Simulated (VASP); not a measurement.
Write the native input for VASP 6.6.1 that does the following.

| Quantity | Value |
| --- | --- |
| Task | single point |
| Functional | PBEsol |
| Potentials or basis | VASP PAW PBE potentials, release 64 (Ca_sv, Ga_d, Sn_d, H) |
| Cutoff | 520 eV |
| k mesh | 9 × 9 × 8 |
| Occupations | gaussian, width 0.03 eV |
| Spin | no spin polarisation |
| Dipole correction | no |
| Further INCAR settings | ALGO = Fast; EDIFF = 1e-06; NBANDS = 27 |

The structure of CaGaSnH lies in POSCAR:

```
CaGaSnH
1.0
    4.3851980078      0.0000000000      0.0000000000
   -2.1925990039      3.7976928754      0.0000000000
    0.0000000000      0.0000000000      4.9679000000
Ca Ga Sn H
1 1 1 1
Direct
    0.3333333333      0.6666666667      0.0000000000
    0.0000000000      0.0000000000      0.6164000000
    0.6666666667      0.3333333333      0.4465000000
    0.0000000000      0.0000000000      0.9640000000
```

One way to write it, as run:

INCAR

```
  PREC = Accurate
  ENCUT = 520
  EDIFF = 1E-6
  ISMEAR = 0
  SIGMA = 0.03
  LREAL = False
  LASPH = True
  NELM = 100
  ALGO = Fast
  ISIF = 2
  LWAVE = False
  LCHARG = True
  GGA = PS
  LELF = True
  LVHAR = True
  NBANDS = 27
```

KPOINTS

```
regular mesh
0
Gamma
  9 9 8
```

Potentials or basis: VASP PAW PBE potentials, release 64 (Ca_sv, Ga_d, Sn_d, H).

The run is started by

```bash
$ cat potpaw_PBE.64/Ca_sv/POTCAR potpaw_PBE.64/Ga_d/POTCAR potpaw_PBE.64/Sn_d/POTCAR potpaw_PBE.64/H/POTCAR > POTCAR
$ mpirun -np 1 vasp_std > vasp.out
```

It gave:

```
Pressure               : -2.3 GPa
Largest force          : 0.092 eV/Å
Band gap on the k mesh : 0.19 eV, indirect (least direct gap 0.69 eV)
```

Caveat: the PAW data sets were made with another functional, which shifts forces and pressure a little; spin-orbit coupling is left out, which moves the levels of the heavy elements; an odd mesh through Γ misses points on the zone boundary, where band edges often lie.

Run time: 6 min on 1 thread of Intel(R) Xeon(R) Platinum 8488C (Sapphire Rapids), with other jobs on the host, peak memory 0.37 GiB.
